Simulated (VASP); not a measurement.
A run of VASP 6.6.1:

Contents of INCAR:

```
SYSTEM = Zr3AlN
PREC = Accurate ; ENCUT = 520
EDIFF = 1E-6 ; ISMEAR = 0
SIGMA = 0.1 ; LREAL = .False.
LASPH = .True. ; NELM = 100
ALGO = Fast ; ISIF = 2
LWAVE = .False. ; LCHARG = .False.
GGA = PE ; NBANDS = 55
```

File KPOINTS:

```
Automatic mesh
0
Gamma
  6 6 2
  0 0 0
```

The input POSCAR:

```
Zr3AlN
1.0
    1.6843190000     -5.7759080000      0.0000000000
    1.6843190000      5.7759080000      0.0000000000
    0.0000000000      0.0000000000      8.9937650000
Zr Al N
6 2 2
Direct
    0.9553790000      0.0446210000      0.7500000000
    0.0446210000      0.9553790000      0.2500000000
    0.6268270000      0.3731740000      0.5425050000
    0.3731740000      0.6268270000      0.4574950000
    0.3731740000      0.6268270000      0.0425050000
    0.6268270000      0.3731740000      0.9574950000
    0.7469770000      0.2530230000      0.2500000000
    0.2530230000      0.7469770000      0.7500000000
    0.0000000000      0.0000000000      0.5000000000
    0.0000000000      0.0000000000      0.0000000000
```

Potentials or basis: VASP PAW PBE potentials, release 64 (Zr_sv, Al, N).

Launch:

```bash
$ cat potpaw_PBE.64/Zr_sv/POTCAR potpaw_PBE.64/Al/POTCAR potpaw_PBE.64/N/POTCAR > POTCAR
$ mpirun -np 1 vasp_std > vasp.out
```

Hardware: 1 thread of AMD EPYC 9R45 96-Core Processor (Zen 5), on a shared host.

Q: How long does it take, and how much memory?

A: It took 10 min on 1 thread of AMD EPYC 9R45 96-Core Processor (Zen 5), on a shared host, peak memory 0.49 GiB. Counts: scf iterations 23, k points 26.
